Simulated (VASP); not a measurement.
# LiHg in VASP: settings compared, part 2 of 2

VASP 6.6.1.

## (5) Relaxation of the atoms, RPBE

File INCAR:

```
SYSTEM = LiHg
PREC = Accurate ; ENCUT = 520
EDIFF = 1E-6 ; ISMEAR = -1
SIGMA = 0.05 ; LREAL = .False.
LASPH = .True. ; NELM = 60
ALGO = Normal ; ISIF = 2
LWAVE = .False. ; LCHARG = .False.
LDIPOL = .True. ; IDIPOL = 3
DIPOL = 0.5 0.5 0.500 ; GGA = RP
IBRION = 2 ; NSW = 40
EDIFFG = -0.02
```

File KPOINTS:

```
regular mesh
0
Gamma
  6 6 1
  0 0 0
```

File POSCAR:

```
LiHg
1.0
    3.2870000000      0.0000000000      0.0000000000
    0.0000000000      3.2870000000      0.0000000000
    0.0000000000      0.0000000000     26.5045000000
Hg Li
4 4
Selective dynamics
Direct
    0.5000000000      0.5000000000      0.2829708163  F F F
    0.5000000000      0.5000000000      0.4069874927  F F F
    0.5000000000      0.5000000000      0.5310041691  T T T
    0.5000000000      0.5000000000      0.6550208455  T T T
    0.0000000000      0.0000000000      0.3449791545  F F F
    0.0000000000      0.0000000000      0.4689958309  F F F
    0.0000000000      0.0000000000      0.5930125073  T T T
    0.0000000000      0.0000000000      0.7170291837  T T T
```

Potentials or basis: VASP PAW PBE potentials, release 64 (Hg, Li_sv).

Started as:

```console
cat potpaw_PBE.64/Hg/POTCAR potpaw_PBE.64/Li_sv/POTCAR > POTCAR
mpirun -np 1 vasp_std > vasp.out
```

OUTCAR:

```text
SYSTEM = LiHg
   PREC = Accurate
   ENCUT = 520
   EDIFF = 1E-6
   ISMEAR = -1
   LREAL = .False.
   LASPH = .True.
   NELM = 60
   ISIF = 2
   GGA = RP
   IBRION = 2
   NSW = 40
   EDIFFG = -0.02

 ion  position               nearest neighbor table
   1  0.500  0.500  0.283-   5 2.85   5 2.85   5 2.85   5 2.85   2 3.29
   2  0.500  0.500  0.407-   5 2.85   5 2.85   5 2.85   5 2.85   6 2.85   6 2.85   6 2.85   6 2.85
                             1 3.29   3 3.29
   3  0.500  0.500  0.531-   6 2.85   7 2.85   6 2.85   7 2.85   6 2.85   7 2.85   6 2.85   7 2.85
                             4 3.29   2 3.29
   4  0.500  0.500  0.655-   7 2.85   7 2.85   7 2.85   7 2.85   8 2.85   8 2.85   8 2.85   8 2.85
                             3 3.29
   5  0.000  0.000  0.345-   2 2.85   2 2.85   2 2.85   2 2.85   1 2.85   1 2.85   1 2.85   1 2.85

   6  0.000  0.000  0.469-   2 2.85   3 2.85   2 2.85   3 2.85   2 2.85   3 2.85   2 2.85   3 2.85

   7  0.000  0.000  0.593-   4 2.85   4 2.85   4 2.85   4 2.85   3 2.85   3 2.85   3 2.85   3 2.85

   8  0.000  0.000  0.717-   4 2.85   4 2.85   4 2.85   4 2.85

  LATTYP: Found a simple tetragonal cell.
 ALAT       =     3.2870000000
 C/A-ratio  =     8.0634317006

  Lattice vectors:

 A1 = (   3.2870000000,   0.0000000000,   0.0000000000)
 A2 = (   0.0000000000,   3.2870000000,   0.0000000000)
 A3 = (   0.0000000000,   0.0000000000,  26.5045000000)

Analysis of symmetry for initial positions (statically):
=====================================================================
 Subroutine PRICEL returns:
 Original cell was already a primitive cell.

 Routine SETGRP: Setting up the symmetry group for a
 simple tetragonal supercell.

 Subroutine GETGRP returns: Found  8 space group operations
 (whereof  8 operations were pure point group operations)
 out of a pool of 16 trial point group operations.

[... 172 lines left out ...]
  free energy    TOTEN  =        -8.29113354 eV

  energy without entropy =       -8.26200518  energy(sigma->0) =       -8.27656936

------------------------ aborting loop because EDIFF is reached ----------------------------------------

  FORCE on cell =-STRESS in cart. coord.  units (eV):
  Direction    XX          YY          ZZ          XY          YZ          ZX
  --------------------------------------------------------------------------------------
  -------------------------------------------------------------------------------------
  Total        1.9129024      1.9129024      3.6067605      0.0000000      0.0000000      0.0000000
  in kB       10.7024787     10.7024787     20.1794285      0.0000000      0.0000000      0.0000000
  external PRESSURE =      13.8614620 kB  Pullay stress =       0.0000000 kB
[... 107 lines left out ...]
  FREE ENERGIE OF THE ION-ELECTRON SYSTEM (eV)
  ---------------------------------------------------
  free  energy   TOTEN  =        -8.3044024048 eV

  energy  without entropy=       -8.2755627784  energy(sigma->0) =       -8.28998259

 dipolmoment           0.000000      0.000000      0.232909 electrons x Angstroem

[... ionic steps 4 to 8 ...]

--------------------------------------- Ionic step        9  -------------------------------------------

 number of electron      60.0000029 magnetization

------------------------ aborting loop because EDIFF is reached ----------------------------------------
[... 79 lines left out ...]
--------------------------------------- Ionic step       11  -------------------------------------------

 number of electron      60.0000026 magnetization

 dipolmoment           0.000000      0.000000     -0.061809 electrons x Angstroem

 Free energy of the ion-electron system (eV)
  ---------------------------------------------------
  ext. energy  EPLUGINS =         0.00000000
  ---------------------------------------------------
  free energy    TOTEN  =        -8.39701333 eV

  energy without entropy =       -8.37489582  energy(sigma->0) =       -8.38595458

 E-fermi :  -0.0489     XC(G=0):  -5.7856

 val. band max:       -0.1061929122   @ k =   0.5000   0.5000   0.0000
 cond. band min:      -0.0400437104   @ k =   0.3333   0.0000   0.0000
 fundamental gap:      0.0661492018
 Fermi energy:        -0.0489211900

 k-point     1 :       0.0000    0.0000    0.0000
  band No.  band energies     occupation
      1     -47.5050      2.00000
      2     -47.0553      2.00000
      3     -46.9691      2.00000
      4     -46.9561      2.00000
      5      -8.1983      2.00000
      6      -8.1111      2.00000
[... 379 lines left out ...]
     35       2.0317      0.00000
     36       2.0317      0.00000

------------------------ aborting loop because EDIFF is reached ----------------------------------------

 vacuum level on the upper side and lower side of the slab       (xc-potential included)        -0.806         0.263

  FORCE on cell =-STRESS in cart. coord.  units (eV):
  Direction    XX          YY          ZZ          XY          YZ          ZX
  --------------------------------------------------------------------------------------
  -------------------------------------------------------------------------------------
  Total        0.6352810      0.6352810      1.5903427      0.0000000     -0.0000000      0.0000000
  in kB        3.5543271      3.5543271      8.8977926      0.0000000     -0.0000000      0.0000000
  external PRESSURE =       5.3354823 kB  Pullay stress =       0.0000000 kB
[... 23 lines left out ...]
  FREE ENERGIE OF THE ION-ELECTRON SYSTEM (eV)
  ---------------------------------------------------
  free  energy   TOTEN  =        -8.3970133300 eV

  energy  without entropy=       -8.3748958239  energy(sigma->0) =       -8.38595458

 reached required accuracy - stopping structural energy minimisation

 vacuum level on the upper side and lower side of the slab         2.585         3.665
```

It took 15 min on 1 thread of Intel Xeon Platinum 8375C at 2.90GHz (Ice Lake), shared host; peak memory 0.39 GiB.

What came out:

```
Free energy               : -8.3970 eV
Energy gained by relaxing : 13.2 meV/atom
Ionic steps               : 11
Band gap on the k mesh    : none (metal or under the smearing width)
```

The path:
```
step  energy change (eV)  largest force (eV/Å)  pressure (GPa)
   1              0.0000                0.3761            1.39
   2             -0.0039                0.3764            1.38
   3             -0.0133                0.3768            1.36
   4             -0.0222                0.3775            1.31
   5             -0.0225                0.3771            1.31
   6             -0.0299                0.3768            1.27
   7             -0.0497                0.3758            1.15
   8             -0.0795                0.3675            0.94
   9             -0.1023                0.3454            0.58
  10             -0.1053                0.3335            0.51
  11             -0.1059                0.3370            0.53
```

Final structure:
```yaml
crystal:
  lattice:
    - [3.28700, 0.00000, 0.00000]
    - [0.00000, 3.28700, 0.00000]
    - [0.00000, 0.00000, 26.50450]
  atoms:
    - { symbol: Hg, position: [0.50000, 0.50000, 0.28297] }
    - { symbol: Hg, position: [0.50000, 0.50000, 0.40699] }
    - { symbol: Hg, position: [0.50000, 0.50000, 0.53954] }
    - { symbol: Hg, position: [0.50000, 0.50000, 0.68070] }
    - { symbol: Li, position: [0.00000, 0.00000, 0.34498] }
    - { symbol: Li, position: [0.00000, 0.00000, 0.46900] }
    - { symbol: Li, position: [0.00000, 0.00000, 0.60878] }
    - { symbol: Li, position: [0.00000, 0.00000, 0.74211] }
```

Caveat: the cutoff is under 1.25 times the usual one of these potentials, so pressure, stress and relaxed cells hold a basis-set (Pulay) error; the PAW data sets were made with another functional, which shifts forces and pressure a little.

## (6) Relaxation of the atoms, revPBE

Edit INCAR of step 5 so:

```diff
@@ -8,3 +8,3 @@
 LDIPOL = .True. ; IDIPOL = 3
-DIPOL = 0.5 0.5 0.500 ; GGA = RP
+DIPOL = 0.5 0.5 0.500 ; GGA = RE
 IBRION = 2 ; NSW = 40
```

KPOINTS is that of step 5.

POSCAR is that of step 5.

Potentials or basis: VASP PAW PBE potentials, release 64 (Hg, Li_sv).

Started as:

```console
cat potpaw_PBE.64/Hg/POTCAR potpaw_PBE.64/Li_sv/POTCAR > POTCAR
mpirun -np 1 vasp_std > vasp.out
```

Wall time 11 min (1 thread of Intel Xeon Platinum 8375C at 2.90GHz (Ice Lake), shared host); peak memory 0.39 GiB.

It converged, with:

```yaml
Free_energy: -8.6269 eV
Energy_gained_by_relaxing: 11.7 meV/atom
Ionic_steps: 9
Band_gap_on_the_k_mesh: none (metal or under the smearing width)
```

Step by step:
```tsv
step	energy change (eV)	largest force (eV/Å)	pressure (GPa)
1	0.0000	0.3526	1.23
2	-0.0034	0.3529	1.22
3	-0.0116	0.3532	1.20
4	-0.0194	0.3535	1.16
5	-0.0251	0.3538	1.13
6	-0.0408	0.3530	1.03
7	-0.0649	0.3480	0.85
8	-0.0855	0.3287	0.55
9	-0.0932	0.3188	0.46
```

Final structure:
```
Hg Li
1.0
     3.28700    0.00000    0.00000
     0.00000    3.28700    0.00000
     0.00000    0.00000   26.50450
Hg Li
4 4
Direct
  0.50000 0.50000 0.28297
  0.50000 0.50000 0.40699
  0.50000 0.50000 0.53871
  0.50000 0.50000 0.67771
  0.00000 0.00000 0.34498
  0.00000 0.00000 0.46900
  0.00000 0.00000 0.60720
  0.00000 0.00000 0.73903
```

Levels at points of the mesh, in eV from the Fermi level:
| k point | band 26 | band 27 | band 28 | band 29 | band 30 | band 31 | band 32 | band 33 | band 34 | band 35 |
| --- | --- | --- | --- | --- | --- | --- | --- | --- | --- | --- |
| (0.00, 0.00, 0.00) | -6.39 | -6.36 | -5.29 | -2.21 | -1.01 | 0.38 | 1.59 | 2.75 | 3.27 | 4.08 |
| (0.50, 0.00, 0.00) | -4.17 | -3.57 | -2.55 | -2.29 | -1.99 | -1.50 | -0.72 | -0.40 | 1.16 | 2.78 |
| (0.50, 0.50, 0.00) | -1.20 | -0.65 | -0.65 | -0.57 | -0.08 | -0.08 | 0.39 | 0.94 | 0.94 | 2.08 |

Caveat: the cutoff is under 1.25 times the usual one of these potentials, so pressure, stress and relaxed cells hold a basis-set (Pulay) error; the PAW data sets were made with another functional, which shifts forces and pressure a little. The run has no spin-orbit coupling, so splittings on Hg are missing.

## (7) Overview

```csv
level,potentials or basis,gap on the mesh (eV)
LDA,"VASP PAW LDA potentials, release 64 (Hg, Li_sv)",none
PBE,"VASP PAW PBE potentials, release 64 (Hg, Li_sv)",none
PBEsol,"VASP PAW PBE potentials, release 64 (Hg, Li_sv)",none
RPBE,"VASP PAW PBE potentials, release 64 (Hg, Li_sv)",none
revPBE,"VASP PAW PBE potentials, release 64 (Hg, Li_sv)",none
```

Alike in all rows: task relaxation of the atoms; no spin polarisation; cell atoms relaxed; k mesh 6 × 6 × 1; cutoff (eV) 520; smearing fermi-dirac 0.05 eV.

Caveats: the cutoff is under 1.25 times the usual one of these potentials, so pressure, stress and relaxed cells hold a basis-set (Pulay) error; the PAW data sets were made with another functional, which shifts forces and pressure a little (some runs).

Absolute energies hang on the potentials; compare differences alone.
